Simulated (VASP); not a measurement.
# VSe2 in VASP: notebook, part 2 of 2

VASP 6.6.1. The steps go on from the part before.

## Step 4: Relaxation of cell and atoms, rev-vdW-DF2, collinear spin, ferromagnetic start

File INCAR:

```
AGGAC = 0.0
ALGO = Normal
AMIX = 0.2
AMIX_MAG = 0.8
BMIX = 1E-4
BMIX_MAG = 1E-4
EDIFF = 1E-6
EDIFFG = -0.01
ENCUT = 600
GGA = MK
IBRION = 2
ISIF = 3
ISMEAR = 0
ISPIN = 2
KPAR = 2
LASPH = T
LATTICE_CONSTRAINTS = .TRUE. .TRUE. .FALSE.
LCHARG = F
LMAXMIX = 4
LORBIT = 11
LREAL = F
LUSE_VDW = T
LWAVE = F
MAGMOM = 0 0 0 0 2 2
NELM = 150
NSW = 90
PARAM1 = 0.1234
PARAM2 = 0.711357
PREC = Accurate
SIGMA = 0.03
ZAB_VDW = -1.8867
```

File KPOINTS:

```
k-points
0
Gamma
  12 12 1
```

File POSCAR:

```
VSe2
1.0
    3.3550000000      0.0000000000      0.0000000000
   -1.6775000000      2.9055152300      0.0000000000
    0.0000000000      0.0000000000     27.2010000000
Se V
4 2
Direct
    0.6666666700      0.3333333300      0.3308701900
    0.3333333300      0.6666666700      0.4436234000
    0.6666666700      0.3333333300      0.5563766000
    0.3333333300      0.6666666700      0.6691298100
    0.0000000000      0.0000000000      0.3872467900
    0.0000000000      0.0000000000      0.6127532100
```

Potentials or basis: VASP PAW PBE potentials, release 64 (Se, V_sv).

The run is started by

```console
$ cat potpaw_PBE.64/Se/POTCAR potpaw_PBE.64/V_sv/POTCAR > POTCAR
$ mpirun -np 2 vasp_std > vasp.out
```

OUTCAR:

```text
AMIX = 0.2
   AMIX_MAG = 0.8
   EDIFF = 1E-6
   EDIFFG = -0.01
   ENCUT = 600
   GGA = MK
   IBRION = 2
   ISIF = 3
   ISMEAR = 0
   ISPIN = 2
   LASPH = T
   LORBIT = 11
   LREAL = F
   NELM = 150
   NSW = 90
   PREC = Accurate

 ion  position               nearest neighbor table
   1  0.667  0.333  0.331-   5 2.47   5 2.47   5 2.47
   2  0.333  0.667  0.444-   5 2.47   5 2.47   5 2.47
   3  0.667  0.333  0.556-   6 2.47   6 2.47   6 2.47
   4  0.333  0.667  0.669-   6 2.47   6 2.47   6 2.47
   5  0.000  0.000  0.387-   1 2.47   1 2.47   1 2.47   2 2.47   2 2.47   2 2.47
   6  0.000  0.000  0.613-   4 2.47   4 2.47   4 2.47   3 2.47   3 2.47   3 2.47

  LATTYP: Found a hexagonal cell.
 ALAT       =     3.3550000000
 C/A-ratio  =     8.1076005961

  Lattice vectors:

 A1 = (   3.3550000000,   0.0000000000,   0.0000000000)
 A2 = (  -1.6775000000,   2.9055152300,   0.0000000000)
 A3 = (   0.0000000000,   0.0000000000,  27.2010000000)

Analysis of symmetry for initial positions (statically):
=====================================================================
 Subroutine PRICEL returns:
 Original cell was already a primitive cell.

 Routine SETGRP: Setting up the symmetry group for a
 hexagonal supercell.

 Subroutine GETGRP returns: Found 12 space group operations
 (whereof 12 operations were pure point group operations)
 out of a pool of 24 trial point group operations.

The static configuration has the point symmetry D_3d.

Analysis of symmetry for dynamics (positions and initial velocities):
=====================================================================
 Subroutine PRICEL returns:
 Original cell was already a primitive cell.

 Routine SETGRP: Setting up the symmetry group for a
 hexagonal supercell.

 Subroutine GETGRP returns: Found 12 space group operations
 (whereof 12 operations were pure point group operations)
 out of a pool of 24 trial point group operations.

The dynamic configuration has the point symmetry D_3d.

Analysis of structural, dynamic, and magnetic symmetry:
=====================================================================
 Subroutine PRICEL returns:
 Original cell was already a primitive cell.

 Routine SETGRP: Setting up the symmetry group for a
 hexagonal supercell.

 Subroutine GETGRP returns: Found 12 space group operations
 (whereof 12 operations were pure point group operations)
 out of a pool of 24 trial point group operations.

The overall configuration has the point symmetry D_3d.

 Subroutine INISYM returns: Found 12 space group operations
 (whereof 12 operations are pure point group operations),
 and found     1 'primitive' translations

----------------------------------------------------------------------------------------

                                     Primitive cell

  volume of cell :     265.1554

  direct lattice vectors                    reciprocal lattice vectors
     3.355000000  0.000000000  0.000000000     0.298062593  0.172086518  0.000000000
    -1.677500000  2.905515230  0.000000000     0.000000000  0.344173037  0.000000000
     0.000000000  0.000000000 27.201000000     0.000000000  0.000000000  0.036763354

  length of vectors
     3.355000000  3.355000000 27.201000000     0.344173037  0.344173037  0.036763354

  position of ions in fractional coordinates (direct lattice)
[... 85 lines left out ...]
   IBRION =      2    ionic relax: 0-MD 1-quasi-New 2-CG
   NFREE  =      1    steps in history (QN), initial steepest desc. (CG)
   ISIF   =      3    stress and relaxation
   ISYM   =      2    0-nonsym 1-usesym 2-fastsym
   POTIM  = 0.5000    time-step for ionic-motion
   TEBEG  =    0.0;   TEEND  =   0.0 temperature during run
   PSTRESS=    0.0 pullay stress
   NELECT =      50.0000    total number of electrons
   NUPDOWN=      -1.0000    fix difference up-down
   EMIN   =  10.00;   EMAX   =-10.00  energy-range for DOS
   EFERMI =   0.00;   METHOD = LEGACY
   ISMEAR =     0;   SIGMA  =   0.03  broadening in eV -4-tet -1-fermi 0-gaus
   EFERMI_NEDOS =   21; number of points for ismear=-14 and -15
   IALGO  =     38    algorithm
   IMIX   =      4    mixing-type and parameters
     AMIX     =   0.20;   BMIX     =  0.00
     AMIX_MAG =   0.80;   BMIX_MAG =  0.00
  volume/ion in A,a.u.               =      44.19       298.23
  Fermi-wavevector in a.u.,A,eV,Ry     =   0.938782  1.774040 11.990967  0.881311
  Thomas-Fermi vector in A             =   2.066028
   LORBIT       =     11    0 simple, 1 ext, 2 COOP (PROOUT), +10 PAW based schemes
   GGA     = MK    functional components
   LHFCALC =     F    Hartree Fock is set to
   AEXX    =    0.0000 exact exchange contribution
   IVDW_NL    =     1    kernel type
   BPARAM     = 6.3000
   IVDW    =     0    specifies the selected vdW correction
   LEPSILON=     F    determine dielectric tensor
   LRPA    =     F    only Hartree local field effects (RPA)
 conjugate gradient relaxation of ions
 spin polarized calculation
 Gauss-broadening in eV      SIGMA  =   0.03
  energy-cutoff  :      600.00
  volume of cell :      265.16
 maximum number of plane-waves:      8905
 NGX is ok and might be reduce to    28
   NGX = 13   NGY = 13   NGZ =109

--------------------------------------- Ionic step        1  -------------------------------------------

 number of electron      49.9999999 magnetization       1.1775077

 Free energy of the ion-electron system (eV)
  ---------------------------------------------------
  ext. energy  EPLUGINS =         0.00000000
  ---------------------------------------------------
  free energy    TOTEN  =       -25.08925853 eV

  energy without entropy =      -25.08846657  energy(sigma->0) =      -25.08886255

------------------------ aborting loop because EDIFF is reached ----------------------------------------

  FORCE on cell =-STRESS in cart. coord.  units (eV):
  Direction    XX          YY          ZZ          XY          YZ          ZX
  --------------------------------------------------------------------------------------
  -------------------------------------------------------------------------------------
  Total       -0.0258114     -0.0258114      2.1690972      0.0000000      0.0000000      0.0000000
  in kB       -0.1559631     -0.1559631     13.1065697      0.0000000      0.0000000      0.0000000
  external PRESSURE =       4.2648812 kB  Pullay stress =       0.0000000 kB
[... 109 lines left out ...]
  energy  without entropy=      -25.1143121056  energy(sigma->0) =      -25.11470578

Total vdW correction in eV:      7.7506042

[... ionic steps 4 to 8 ...]

--------------------------------------- Ionic step        9  -------------------------------------------

 number of electron      49.9999998 magnetization       1.0231193

------------------------ aborting loop because EDIFF is reached ----------------------------------------
[... 79 lines left out ...]
--------------------------------------- Ionic step       11  -------------------------------------------

 number of electron      49.9999998 magnetization       1.0205371

 Free energy of the ion-electron system (eV)
  ---------------------------------------------------
  ext. energy  EPLUGINS =         0.00000000
  ---------------------------------------------------
  free energy    TOTEN  =       -25.12388151 eV

  energy without entropy =      -25.12240872  energy(sigma->0) =      -25.12314511

 E-fermi :  -0.3680     XC(G=0):  -5.4125

 val. band max:       -0.3776578911   @ k =   0.2500   0.0833   0.0000
 cond. band min:      -0.3439301731   @ k =   0.2500   0.1667   0.0000
 fundamental gap:      0.0337277179
 Fermi energy:        -0.3679655068

 spin component 1

 k-point     1 :       0.0000    0.0000    0.0000
  band No.  band energies     occupation
      1     -65.0861      1.00000
      2     -65.0861      1.00000
      3     -39.0532      1.00000
      4     -39.0532      1.00000
      5     -39.0532      1.00000
      6     -39.0532      1.00000
[... 654 lines left out ...]
     31       1.7732      0.00000
     32       1.7732      0.00000
 Fermi energy:        -0.3679655068

 spin component 2

 k-point     1 :       0.0000    0.0000    0.0000
  band No.  band energies     occupation
      1     -64.5862      1.00000
      2     -64.5862      1.00000
      3     -38.5751      1.00000
      4     -38.5751      1.00000
      5     -38.5751      1.00000
      6     -38.5751      1.00000
[... 691 lines left out ...]
  energy  without entropy=      -25.1224087204  energy(sigma->0) =      -25.12314511

Total vdW correction in eV:      7.6848784

 reached required accuracy - stopping structural energy minimisation

 total charge

# of ion       s       p       d       tot
------------------------------------------
    1        1.485   2.316   0.049   3.851
    2        1.486   2.319   0.053   3.857
    3        1.486   2.319   0.053   3.857
    4        1.485   2.316   0.049   3.851
    5        2.241   6.215   3.059  11.515
    6        2.241   6.215   3.059  11.515
--------------------------------------------------
tot         10.424  21.700   6.322  38.446

 magnetization (x)

# of ion       s       p       d       tot
------------------------------------------
    1       -0.001  -0.033   0.003  -0.031
    2        0.000  -0.027   0.003  -0.024
    3        0.000  -0.027   0.003  -0.024
    4       -0.001  -0.033   0.003  -0.031
    5        0.007   0.004   0.510   0.520
    6        0.007   0.004   0.510   0.520
--------------------------------------------------
tot          0.011  -0.111   1.032   0.932
```

Run time: 84 min. Hardware: 2 MPI ranks of Intel Xeon Platinum 8259CL at 2.50GHz (Skylake/Cascade Lake), shared host; peak memory 1.6 GiB.

Results:

| Item | Value |
| --- | --- |
| Free energy | -25.1239 eV |
| Relaxed volume | 43.36 Å³/atom |
| Relaxed cell | a = 3.323 Å, b = 3.323 Å, c = 27.201 Å, α = 90.00°, β = 90.00°, γ = 120.00° |
| Space group after relaxing (to 0.05 Å) | P-3m1 (No. 164) |
| Energy gained by relaxing | 5.8 meV/atom |
| Ionic steps | 11 |
| Largest force after relaxing | 0.003 eV/Å |
| Band gap on the k mesh | none (metal or under the smearing width) |
| Net moment | 1.02 μB per cell |
| Site moments | Se -0.03, -0.02; V +0.52 μB |
| Valence electrons inside the program's atomic spheres | Se 3.85, 3.86; V 11.52 |

Forces on the atoms (eV/Å):
```
Se   0.000  0.000 -0.002
Se   0.000  0.000  0.000
Se   0.000  0.000  0.000
Se   0.000  0.000  0.002
V    0.000  0.000  0.003
V    0.000  0.000 -0.003
```

Step by step:
```csv
step,energy change (eV),largest force (eV/Å),pressure (GPa),volume (Å³)
1,0.0000,0.4467,0.43,265.16
2,-0.0226,0.1701,-0.10,265.05
3,-0.0258,0.0847,-0.43,264.98
4,-0.0345,0.0346,-0.04,260.34
5,-0.0345,0.0291,-0.02,259.94
6,-0.0346,0.0303,-0.01,260.04
7,-0.0345,0.0330,-0.02,260.19
8,-0.0346,0.0116,-0.02,260.26
9,-0.0346,0.0028,-0.05,260.24
10,-0.0346,0.0173,0.02,259.96
11,-0.0346,0.0033,0.00,260.17
```

Final structure:
```xyz
6
Lattice="3.3233 0.0000 0.0000 -1.6617 2.8781 0.0000 0.0000 0.0000 27.2010" Properties=species:S:1:pos:R:3 pbc="T T T"
Se    1.6617    0.9594    8.9579
Se    0.0000    1.9187   12.1082
Se    1.6617    0.9594   15.0928
Se    0.0000    1.9187   18.2431
V     0.0000    0.0000   10.5401
V     0.0000    0.0000   16.6609
```

Levels at points of the mesh, in eV from the Fermi level:
Spin up:
```tsv
k point	band 23	band 24	band 25	band 26	band 27	band 28	band 29	band 30
(0.00, 0.00, 0.00)	-0.33	-0.33	-0.32	0.23	0.85	0.85	0.95	0.95
(0.50, 0.00, 0.00)	-1.04	-1.01	-0.86	-0.82	0.56	0.56	1.02	1.03
```
Spin down:
```
           k point  band 22  band 23  band 24  band 25  band 26  band 27
(0.00, 0.00, 0.00)     0.15     0.15     0.16     0.16     0.66     0.82
(0.50, 0.00, 0.00)    -1.95    -1.05    -0.87    -0.61    -0.43     1.06
```

Caveat: the PAW data sets were made with another functional, which shifts forces and pressure a little.
